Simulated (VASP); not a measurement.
Set up this calculation in VASP 6.6.1, as the native input.

| Property | Result |
| --- | --- |
| Task | single point |
| Functional | PBE |
| Potentials or basis | VASP PAW PBE potentials, release 64 (Li_sv, Hf_pv, N) |
| Cutoff | 520 eV |
| k mesh | 12 × 12 × 6 |
| Occupations | gaussian, width 0.02 eV |
| Spin | no spin polarisation |
| Dipole correction | no |
| Further INCAR settings | ALGO = Normal; EDIFF = 1e-07; NBANDS = 21 |

The structure of Li2HfN2 lies in POSCAR:

```
Li2HfN2
1.0
    3.2582728948     -0.0000002906      0.0000000000
   -1.6291361958      2.8217472446      0.0000000000
    0.0000000000      0.0000000000      5.4676207736
Li Hf N
2 1 2
Direct
    0.6666666667      0.3333333333      0.3821017056
    0.3333333333      0.6666666667      0.6178982944
    0.0000000000      0.0000000000      0.0000000000
    0.6666666667      0.3333333333      0.7782213891
    0.3333333333      0.6666666667      0.2217786109
```

The cell comes from a database or a generator and needn't be the stable form of this composition.

One way to write it, as run:

INCAR

```
ALGO     = Normal         # electronic algorithm
EDIFF    = 1E-7           # SCF threshold, eV
ENCUT    = 520            # plane-wave cutoff, eV
GGA      = PE             # functional
ISIF     = 2              # what is computed and relaxed
ISMEAR   = 0              # smearing method
LASPH    = True           # aspherical terms in the spheres
LCHARG   = False          # write CHGCAR
LREAL    = False          # projectors in reciprocal space
LWAVE    = False          # write WAVECAR
NBANDS   = 21             # bands
NELM     = 100            # most SCF steps
PREC     = Accurate       # precision mode
SIGMA    = 0.02           # smearing width, eV
```

KPOINTS

```
k-points
0
Gamma
  12 12 6
```

Potentials or basis: VASP PAW PBE potentials, release 64 (Li_sv, Hf_pv, N).

Run with:

```bash
$ cat potpaw_PBE.64/Li_sv/POTCAR potpaw_PBE.64/Hf_pv/POTCAR potpaw_PBE.64/N/POTCAR > POTCAR
$ mpirun -np 1 vasp_std > vasp.out
```

It gave:

```yaml
Largest_force: 0.138 eV/Å
Band_gap_on_the_k_mesh: 1.87 eV, indirect (least direct gap 2.67 eV)
```

Caveat: spin-orbit coupling is left out, which moves the levels of the heavy elements.

Wall time 60 s on 1 thread of Intel(R) Xeon(R) Platinum 8488C (Sapphire Rapids) (shared host), peak memory 0.24 GiB.
